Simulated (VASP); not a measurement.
# TiPd (P4/mmm) in VASP: a series of runs

TiPd is run at these levels: PBEsol; tasks: single point.

Program: VASP 6.6.1. These are calculated values, not measurements. Logs are shortened: lines on timing, memory, paths and dates and some standing lists are left out, and cuts for length are marked.

## 1. The cell of the first run

Symmetry: P4/mmm, No. 123, tetragonal system. The conventional cell has a = 3.180 Å, b = 3.180 Å, c = 3.275 Å, α = 90.00°, β = 90.00°, γ = 90.00°. Within 3.7 Å of Ti (site symmetry 4/mmm) lie 8 Pd at 2.78 Å and 6 Ti at 3.18 to 3.28 Å. Pd (site symmetry 4/mmm) has 8 Ti at 2.78 Å and 6 Pd at 3.18 to 3.28 Å within 3.7 Å.

## 2. Single point, PBEsol (strain +0.0300 x Voigt [1, 0, 0, 0, 0, 0])

INCAR reads:

```
SYSTEM = TiPd
ALGO = Fast
EDIFF = 1E-6
ENCUT = 520
GGA = PS
ISIF = 2
ISMEAR = 0
LASPH = .TRUE.
LCHARG = .FALSE.
LREAL = .FALSE.
LWAVE = .FALSE.
NBANDS = 18
NELM = 60
PREC = Accurate
SIGMA = 0.15
```

KPOINTS reads:

```
k-points
0
G
  16 16 16
  0 0 0
```

POSCAR reads:

```
TiPd
1.0
    3.2754000000      0.0000000000      0.0000000000
    0.0000000000      3.1800000000      0.0000000000
    0.0000000000      0.0000000000      3.1800000000
Ti Pd
1 1
Direct
    0.5000000000      0.5000000000      0.5000000000
    0.0000000000      0.0000000000      0.0000000000
```

Potentials or basis: VASP PAW PBE potentials, release 64 (Ti_sv, Pd).

The run is started by

```
$ cat potpaw_PBE.64/Ti_sv/POTCAR potpaw_PBE.64/Pd/POTCAR > POTCAR
$ mpirun -np 1 vasp_std > vasp.out
```

OUTCAR:

```text
SYSTEM = TiPd
   EDIFF = 1E-6
   ENCUT = 520
   GGA = PS
   ISIF = 2
   ISMEAR = 0
   LASPH = .TRUE.
   LREAL = .FALSE.
   NELM = 60
   PREC = Accurate

 ion  position               nearest neighbor table
   1  0.500  0.500  0.500-   2 2.78   2 2.78   2 2.78   2 2.78   2 2.78   2 2.78   2 2.78   2 2.78

   2  0.000  0.000  0.000-   1 2.78   1 2.78   1 2.78   1 2.78   1 2.78   1 2.78   1 2.78   1 2.78

  LATTYP: Found a simple tetragonal cell.
 ALAT       =     3.1800000000
 C/A-ratio  =     1.0300000000

  Lattice vectors:

 A1 = (   0.0000000000,   3.1800000000,   0.0000000000)
 A2 = (   0.0000000000,   0.0000000000,   3.1800000000)
 A3 = (   3.2754000000,   0.0000000000,   0.0000000000)

Analysis of symmetry for initial positions (statically):
=====================================================================
 Subroutine PRICEL returns:
 Original cell was already a primitive cell.

 Routine SETGRP: Setting up the symmetry group for a
 simple tetragonal supercell.

 Subroutine GETGRP returns: Found 16 space group operations
 (whereof 16 operations were pure point group operations)
 out of a pool of 16 trial point group operations.

The static configuration has the point symmetry D_4h.

Analysis of symmetry for dynamics (positions and initial velocities):
=====================================================================
 Subroutine PRICEL returns:
 Original cell was already a primitive cell.

 Routine SETGRP: Setting up the symmetry group for a
 simple tetragonal supercell.

 Subroutine GETGRP returns: Found 16 space group operations
 (whereof 16 operations were pure point group operations)
 out of a pool of 16 trial point group operations.

The dynamic configuration has the point symmetry D_4h.

 Subroutine INISYM returns: Found 16 space group operations
 (whereof 16 operations are pure point group operations),
 and found     1 'primitive' translations

----------------------------------------------------------------------------------------

                                     Primitive cell

  volume of cell :      33.1222

  direct lattice vectors                    reciprocal lattice vectors
     3.275400000  0.000000000  0.000000000     0.305306222  0.000000000  0.000000000
     0.000000000  3.180000000  0.000000000     0.000000000  0.314465409  0.000000000
     0.000000000  0.000000000  3.180000000     0.000000000  0.000000000  0.314465409

  length of vectors
     3.275400000  3.180000000  3.180000000     0.305306222  0.314465409  0.314465409

  position of ions in fractional coordinates (direct lattice)
     0.500000000  0.500000000  0.500000000
     0.000000000  0.000000000  0.000000000

  ion indices of the primitive-cell ions
   primitive index   ion index
                 1           1
                 2           2

----------------------------------------------------------------------------------------

 KPOINTS: k-points

Automatic generation of k-mesh.
 Grid dimensions read from file:
 generate k-points for:   16   16   16

 Generating k-lattice:

  Cartesian coordinates                     Fractional coordinates (reciprocal lattice)
     0.019081639  0.000000000  0.000000000     0.062500000  0.000000000  0.000000000
     0.000000000  0.019654088  0.000000000     0.000000000  0.062500000  0.000000000
     0.000000000  0.000000000  0.019654088     0.000000000  0.000000000  0.062500000

  Length of vectors
     0.019081639  0.019654088  0.019654088

  Shift w.r.t. Gamma in fractional coordinates (k-lattice)
     0.000000000  0.000000000  0.000000000

 Subroutine IBZKPT returns following result:
 ===========================================

 Found    405 irreducible k-points:

 Following reciprocal coordinates:
            Coordinates               Weight
  0.000000  0.000000  0.000000      1.000000
  0.062500  0.000000  0.000000      2.000000
  0.125000  0.000000  0.000000      2.000000
  0.187500  0.000000  0.000000      2.000000
  0.250000  0.000000  0.000000      2.000000
  0.312500  0.000000  0.000000      2.000000
[... 16 lines left out ...]
  0.250000  0.125000  0.000000      8.000000
  0.312500  0.125000  0.000000      8.000000
 [... further k-points ...]
   k-points           NKPTS =    405   k-points in BZ     NKDIM =    405   number of bands    NBANDS=     18
   number of dos      NEDOS =    301   number of ions     NIONS =      2
   total plane-waves  NPLWV =  13824
   dimension x,y,z NGX =    24 NGY =   24 NGZ =   24
   dimension x,y,z NGXF=    48 NGYF=   48 NGZF=   48
   ions per type =               1   1
   NGX,Y,Z   is equivalent  to a cutoff of  12.18, 12.55, 12.55 a.u.
   NGXF,Y,Z  is equivalent  to a cutoff of  24.36, 25.09, 25.09 a.u.
 SYSTEM =  TiPd
   PREC   = accura    normal or accurate (medium, high low for compatibility)
   ISTART =      0    job   : 0-new  1-cont  2-samecut
   ICHARG =      2    charge: 1-file 2-atom 10-const
   ISPIN  =      1    spin polarized calculation?
   LNONCOLLINEAR =      F non collinear calculations
   LSORBIT =      F    spin-orbit coupling
   LASPH  =      T    aspherical Exc in radial PAW
   ENCUT  =  520.0 eV  38.22 Ry    6.18 a.u.   6.09  5.91  5.91*2*pi/ulx,y,z
   NELM   =     60;   NELMIN=  2; NELMDL= -5     # of ELM steps
   EDIFF  = 0.1E-05   stopping-criterion for ELM
   LREAL  =      F    real-space projection
   EDIFFG = 0.1E-04   stopping-criterion for IOM
   NSW    =      0    number of steps for IOM
   IBRION =     -1    ionic relax: 0-MD 1-quasi-New 2-CG
   NFREE  =      0    steps in history (QN), initial steepest desc. (CG)
   ISIF   =      2    stress and relaxation
   ISYM   =      2    0-nonsym 1-usesym 2-fastsym
   POTIM  = 0.5000    time-step for ionic-motion
   TEBEG  =    0.0;   TEEND  =   0.0 temperature during run
   PSTRESS=    0.0 pullay stress
   NELECT =      22.0000    total number of electrons
   NUPDOWN=      -1.0000    fix difference up-down
   EMIN   =  10.00;   EMAX   =-10.00  energy-range for DOS
   EFERMI =   0.00;   METHOD = LEGACY
   ISMEAR =     0;   SIGMA  =   0.15  broadening in eV -4-tet -1-fermi 0-gaus
   EFERMI_NEDOS =   21; number of points for ismear=-14 and -15
   IALGO  =     68    algorithm
   IMIX   =      4    mixing-type and parameters
     AMIX     =   0.40;   BMIX     =  1.00
     AMIX_MAG =   1.60;   BMIX_MAG =  1.00
  volume/ion in A,a.u.               =      16.56       111.76
  Fermi-wavevector in a.u.,A,eV,Ry     =   1.428377  2.699241 27.759436  2.040261
  Thomas-Fermi vector in A             =   2.548445
   LORBIT       =      0    0 simple, 1 ext, 2 COOP (PROOUT), +10 PAW based schemes
   GGA     = PS    functional components
   LHFCALC =     F    Hartree Fock is set to
   AEXX    =    0.0000 exact exchange contribution
   IVDW    =     0    specifies the selected vdW correction
   LEPSILON=     F    determine dielectric tensor
   LRPA    =     F    only Hartree local field effects (RPA)
 non-spin polarized calculation
 RMM-DIIS sequential band-by-band and
 Gauss-broadening in eV      SIGMA  =   0.15
  energy-cutoff  :      520.00
  volume of cell :       33.12
 maximum number of plane-waves:       920
   NGX = 13   NGY = 11   NGZ = 11

 number of electron      21.9999995 magnetization

 Free energy of the ion-electron system (eV)
  ---------------------------------------------------
  ext. energy  EPLUGINS =         0.00000000
  ---------------------------------------------------
  free energy    TOTEN  =       -15.18806462 eV

  energy without entropy =      -15.15029612  energy(sigma->0) =      -15.16918037

 E-fermi :   9.0856     XC(G=0): -12.2835

 val. band max:        9.0836957790   @ k =   0.3125   0.1875   0.0625
 cond. band min:       9.0858196032   @ k =   0.2500   0.3750   0.2500
 fundamental gap:      0.0021238242
 Fermi energy:         9.0856340569

 k-point     1 :       0.0000    0.0000    0.0000
  band No.  band energies     occupation
      1     -48.2806      2.00000
      2     -24.5572      2.00000
      3     -24.5164      2.00000
      4     -24.5164      2.00000
      5       1.9220      2.00000
      6       4.1851      2.00000
[... 10 lines left out ...]
     17      17.1323      0.00000
     18      17.1323      0.00000

 k-point     2 :       0.0625    0.0000    0.0000
  band No.  band energies     occupation
      1     -48.2802      2.00000
      2     -24.5618      2.00000
      3     -24.5162      2.00000
      4     -24.5162      2.00000
      5       1.9880      2.00000
      6       4.2209      2.00000
[... 10 lines left out ...]
     17      17.2982      0.00000
     18      17.2982      0.00000

 k-point     3 :       0.1250    0.0000    0.0000
  band No.  band energies     occupation
      1     -48.2791      2.00000
      2     -24.5749      2.00000
      3     -24.5155      2.00000
      4     -24.5155      2.00000
      5       2.1830      2.00000
      6       4.3014      2.00000
[... 10 lines left out ...]
     17      17.7657      0.00000
     18      17.7657      0.00000

 k-point     4 :       0.1875    0.0000    0.0000
  band No.  band energies     occupation
      1     -48.2774      2.00000
      2     -24.5943      2.00000
      3     -24.5145      2.00000
      4     -24.5145      2.00000
      5       2.4967      2.00000
      6       4.4108      2.00000
[... 375 lines left out ...]
      4     -24.5129      2.00000
      5       2.7462      2.00000
      6       4.5079      2.00000
[... 10 lines left out ...]
     17      17.1487      0.00000
     18      18.9283      0.00000

 k-point    23 :       0.2500    0.1250    0.0000
  band No.  band energies     occupation
      1     -48.2735      2.00000
      2     -24.6148      2.00000
      3     -24.5356      2.00000
      4     -24.5116      2.00000
      5       3.1314      2.00000
      6       4.6318      2.00000
[... 10 lines left out ...]
     17      17.8769      0.00000
     18      19.7106      0.00000

 k-point    24 :       0.3125    0.1250    0.0000
  band No.  band energies     occupation
      1     -48.2716      2.00000
      2     -24.6372      2.00000
      3     -24.5340      2.00000
      4     -24.5103      2.00000
      5       3.5646      2.00000
      6       4.7653      2.00000
[... 10 lines left out ...]
     17      18.6739      0.00000
     18      20.6272      0.00000

 [... further k-points ...]
[... 5 lines left out ...]
  --------------------------------------------------------------------------------------
  -------------------------------------------------------------------------------------
  Total       -2.1423112     -2.2913945     -2.2913945      0.0000000      0.0000000      0.0000000
  in kB     -103.6273875   -110.8388146   -110.8388146      0.0000000      0.0000000      0.0000000
  external PRESSURE =    -108.4350056 kB  Pullay stress =       0.0000000 kB

 VOLUME and BASIS-vectors are now :
 -----------------------------------------------------------------------------
  energy-cutoff  :      520.00
  volume of cell :       33.12
      direct lattice vectors                 reciprocal lattice vectors
     3.275400000  0.000000000  0.000000000     0.305306222  0.000000000  0.000000000
     0.000000000  3.180000000  0.000000000     0.000000000  0.314465409  0.000000000
     0.000000000  0.000000000  3.180000000     0.000000000  0.000000000  0.314465409

 POSITION                                       TOTAL-FORCE (eV/Angst)
 -----------------------------------------------------------------------------------
      1.63770      1.59000      1.59000         0.000000      0.000000      0.000000
      0.00000      0.00000      0.00000         0.000000      0.000000      0.000000
 -----------------------------------------------------------------------------------
    total drift:                                0.000000      0.000000     -0.000000

  FREE ENERGIE OF THE ION-ELECTRON SYSTEM (eV)
  ---------------------------------------------------
  free  energy   TOTEN  =       -15.1880646182 eV

  energy  without entropy=      -15.1502961221  energy(sigma->0) =      -15.16918037
```

It took 1.7 min on 1 thread of Intel Xeon 6975P-C (Granite Rapids), shared host; peak memory 0.35 GiB.

Results:

| Item | Value |
| --- | --- |
| Free energy | -15.1881 eV |
| Pressure | -10.8 GPa |
| Band gap on the k mesh | zero (bands 11 and 12 overlap by 2.16 eV) |

Levels at points of the mesh, in eV from the Fermi level:
```
           k point  band 9  band 10  band 11  band 12  band 13  band 14
(0.00, 0.00, 0.00)   -2.94    -2.81     0.34     0.51     2.02     2.02
(0.50, 0.00, 0.00)   -3.13    -2.48    -0.84    -0.82     0.45     0.45
(0.00, 0.50, 0.00)   -3.16    -2.55    -0.77    -0.46     0.22     0.42
(0.50, 0.50, 0.00)   -1.92    -0.77     0.38     0.41     0.75     2.03
(0.00, 0.50, 0.50)   -1.80    -0.58     0.59     0.59     0.99     2.05
(0.50, 0.50, 0.50)   -1.77    -1.66    -1.57    -1.57     2.15     2.28
```

Caveat: the cell differs from its parent crystal (strain +0.0300 x Voigt [1, 0, 0, 0, 0, 0]); the PAW data sets were made with another functional, which shifts forces and pressure a little.

## 3. Single point, PBEsol (strain +0.0450 x Voigt [1, 0, 0, 0, 0, 0])

INCAR reads:

```
ALGO = Fast
EDIFF = 1E-7
ENCUT = 520
GGA = PS
ISIF = 2
ISMEAR = 0
LASPH = T
LCHARG = F
LREAL = F
LWAVE = F
NBANDS = 18
NELM = 80
PREC = Accurate
SIGMA = 0.15
```

KPOINTS reads:

```
k-points
0
Gamma
  16 16 16
```

Edit POSCAR of step 2 so:

```diff
@@ -2,3 +2,3 @@
 1.0
-    3.2754000000      0.0000000000      0.0000000000
+    3.3231000000      0.0000000000      0.0000000000
     0.0000000000      3.1800000000      0.0000000000
```

Potentials or basis: VASP PAW PBE potentials, release 64 (Ti_sv, Pd).

The run is started by

```
$ cat potpaw_PBE.64/Ti_sv/POTCAR potpaw_PBE.64/Pd/POTCAR > POTCAR
$ mpirun -np 1 vasp_std > vasp.out
```

Run time: 3.2 min. Hardware: 1 thread of Intel Xeon 6975P-C (Granite Rapids), shared host; peak memory 0.35 GiB.

Results (log left out):

```
Free energy            : -15.1547 eV
Pressure               : -12.5 GPa
Band gap on the k mesh : zero (bands 11 and 12 overlap by 2.17 eV)
```

Stress tensor (GPa, compression positive):
```
-11.94   0.00   0.00
  0.00 -12.84   0.00
  0.00   0.00 -12.84
```

Levels at points of the mesh, in eV from the Fermi level:
| k point | band 9 | band 10 | band 11 | band 12 | band 13 | band 14 |
| --- | --- | --- | --- | --- | --- | --- |
| (0.00, 0.00, 0.00) | -2.91 | -2.72 | 0.29 | 0.53 | 1.99 | 1.99 |
| (0.50, 0.00, 0.00) | -3.06 | -2.42 | -0.93 | -0.83 | 0.49 | 0.49 |
| (0.00, 0.50, 0.00) | -3.10 | -2.52 | -0.73 | -0.41 | 0.16 | 0.45 |
| (0.50, 0.50, 0.00) | -1.93 | -0.78 | 0.35 | 0.38 | 0.69 | 1.98 |
| (0.00, 0.50, 0.50) | -1.75 | -0.51 | 0.66 | 0.66 | 1.04 | 2.00 |
| (0.50, 0.50, 0.50) | -1.72 | -1.65 | -1.51 | -1.51 | 2.08 | 2.28 |

Caveat: the cell differs from its parent crystal (strain +0.0450 x Voigt [1, 0, 0, 0, 0, 0]); the PAW data sets were made with another functional, which shifts forces and pressure a little.

## 4. Single point, PBEsol (strain +0.0525 x Voigt [1, 0, 0, 0, 0, 0])

INCAR reads:

```
SYSTEM = TiPd
  ALGO = Fast
  EDIFF = 1E-6
  ENCUT = 520
  GGA = PS
  ISIF = 2
  ISMEAR = 0
  LASPH = .TRUE.
  LCHARG = .FALSE.
  LREAL = .FALSE.
  LWAVE = .FALSE.
  NBANDS = 18
  NELM = 100
  PREC = Accurate
  SIGMA = 0.15
```

KPOINTS reads:

```
k-points
0
G
  16 16 16
  0 0 0
```

Edit POSCAR of step 3 so:

```diff
@@ -2,3 +2,3 @@
 1.0
-    3.3231000000      0.0000000000      0.0000000000
+    3.3469500000      0.0000000000      0.0000000000
     0.0000000000      3.1800000000      0.0000000000
```

The run is started by

```
$ cat potpaw_PBE.64/Ti_sv/POTCAR potpaw_PBE.64/Pd/POTCAR > POTCAR
$ mpirun -np 1 vasp_std > vasp.out
```

It took 2.4 min on 1 thread of Intel Xeon 6975P-C (Granite Rapids), shared host; peak memory 0.36 GiB.

Results (log left out):

| Item | Value |
| --- | --- |
| Free energy | -15.1363 eV |
| Pressure | -13.3 GPa |
| Band gap on the k mesh | zero (bands 11 and 12 overlap by 2.18 eV) |

Stress tensor (GPa, compression positive):
```
-12.68   0.00   0.00
  0.00 -13.67   0.00
  0.00   0.00 -13.67
```

Levels at points of the mesh, in eV from the Fermi level:
| k point | band 7 | band 8 | band 9 | band 10 | band 11 | band 12 | band 13 | band 14 | band 15 | band 16 |
| --- | --- | --- | --- | --- | --- | --- | --- | --- | --- | --- |
| (0.00, 0.00, 0.00) | -4.73 | -2.89 | -2.89 | -2.68 | 0.27 | 0.55 | 1.97 | 1.97 | 1.99 | 6.69 |
| (0.50, 0.00, 0.00) | -3.50 | -3.02 | -3.02 | -2.39 | -0.98 | -0.83 | 0.51 | 0.51 | 1.54 | 2.30 |
| (0.00, 0.50, 0.00) | -3.27 | -3.25 | -3.07 | -2.50 | -0.71 | -0.39 | 0.13 | 0.47 | 1.40 | 2.85 |
| (0.50, 0.50, 0.00) | -3.60 | -3.55 | -1.93 | -0.78 | 0.34 | 0.37 | 0.66 | 1.95 | 2.03 | 2.06 |
| (0.00, 0.50, 0.50) | -3.88 | -3.88 | -1.72 | -0.48 | 0.69 | 0.69 | 1.07 | 1.98 | 1.98 | 2.24 |
| (0.50, 0.50, 0.50) | -4.06 | -1.89 | -1.70 | -1.64 | -1.49 | -1.49 | 2.04 | 2.27 | 6.39 | 7.69 |

Caveat: the cell differs from its parent crystal (strain +0.0525 x Voigt [1, 0, 0, 0, 0, 0]); the PAW data sets were made with another functional, which shifts forces and pressure a little.

## 5. Single point, PBEsol (strain +0.0600 x Voigt [1, 0, 0, 0, 0, 0])

INCAR reads:

```
SYSTEM = TiPd
ALGO = Fast ; EDIFF = 1E-7
ENCUT = 520 ; GGA = PS
ISIF = 2 ; ISMEAR = 0
LASPH = .True. ; LCHARG = .False.
LREAL = .False. ; LWAVE = .False.
NBANDS = 18 ; NELM = 60
PREC = Accurate ; SIGMA = 0.15
```

KPOINTS reads:

```
k-points
0
Gamma
  16 16 16
  0 0 0
```

Edit POSCAR of step 4 so:

```diff
@@ -2,3 +2,3 @@
 1.0
-    3.3469500000      0.0000000000      0.0000000000
+    3.3708000000      0.0000000000      0.0000000000
     0.0000000000      3.1800000000      0.0000000000
```

The run is started by

```
$ cat potpaw_PBE.64/Ti_sv/POTCAR potpaw_PBE.64/Pd/POTCAR > POTCAR
$ mpirun -np 1 vasp_std > vasp.out
```

Wall time 21 min (1 thread of AMD EPYC 7R13, shared host); peak memory 0.34 GiB.

Results (log left out):

- Free energy: -15.1168 eV
- Pressure: -14.1 GPa
- Band gap on the k mesh: zero (bands 11 and 12 overlap by 2.18 eV)

Stress tensor (GPa, compression positive):
```
-13.41   0.00   0.00
  0.00 -14.47   0.00
  0.00   0.00 -14.47
```

Levels at points of the mesh, in eV from the Fermi level:
| k point | band 7 | band 8 | band 9 | band 10 | band 11 | band 12 | band 13 | band 14 | band 15 | band 16 |
| --- | --- | --- | --- | --- | --- | --- | --- | --- | --- | --- |
| (0.00, 0.00, 0.00) | -4.68 | -2.88 | -2.88 | -2.63 | 0.24 | 0.56 | 1.96 | 1.96 | 1.98 | 6.53 |
| (0.50, 0.00, 0.00) | -3.50 | -2.98 | -2.98 | -2.36 | -1.03 | -0.82 | 0.53 | 0.53 | 1.55 | 2.24 |
| (0.00, 0.50, 0.00) | -3.26 | -3.22 | -3.03 | -2.49 | -0.69 | -0.36 | 0.10 | 0.48 | 1.39 | 2.85 |
| (0.50, 0.50, 0.00) | -3.55 | -3.50 | -1.94 | -0.78 | 0.32 | 0.37 | 0.64 | 1.93 | 2.02 | 2.04 |
| (0.00, 0.50, 0.50) | -3.87 | -3.87 | -1.70 | -0.45 | 0.72 | 0.72 | 1.09 | 1.96 | 1.96 | 2.24 |
| (0.50, 0.50, 0.50) | -4.03 | -1.89 | -1.67 | -1.63 | -1.46 | -1.46 | 2.01 | 2.27 | 6.36 | 7.63 |

Caveat: the cell differs from its parent crystal (strain +0.0600 x Voigt [1, 0, 0, 0, 0, 0]); the PAW data sets were made with another functional, which shifts forces and pressure a little.

## 6. Overview

```csv
cell,further INCAR settings,gap on the mesh (eV),pressure (GPa)
"a = 3.275, b = 3.180, c = 3.180 Å, 2 atoms",ALGO = Fast; EDIFF = 1e-06; NBANDS = 18,none,-10.8
"a = 3.323, b = 3.180, c = 3.180 Å, 2 atoms",ALGO = Fast; EDIFF = 1e-07; NBANDS = 18,none,-12.5
"a = 3.347, b = 3.180, c = 3.180 Å, 2 atoms",ALGO = Fast; EDIFF = 1e-06; NBANDS = 18,none,-13.3
"a = 3.371, b = 3.180, c = 3.180 Å, 2 atoms",ALGO = Fast; EDIFF = 1e-07; NBANDS = 18,none,-14.1
```

Alike in all rows: task single point; level PBEsol; potentials or basis VASP PAW PBE potentials, release 64 (Ti_sv, Pd); no spin polarisation; k mesh 16 × 16 × 16; cutoff (eV) 520; smearing gaussian 0.15 eV.

Caveats: the PAW data sets were made with another functional, which shifts forces and pressure a little.

Absolute energies hang on the potentials; compare differences alone.
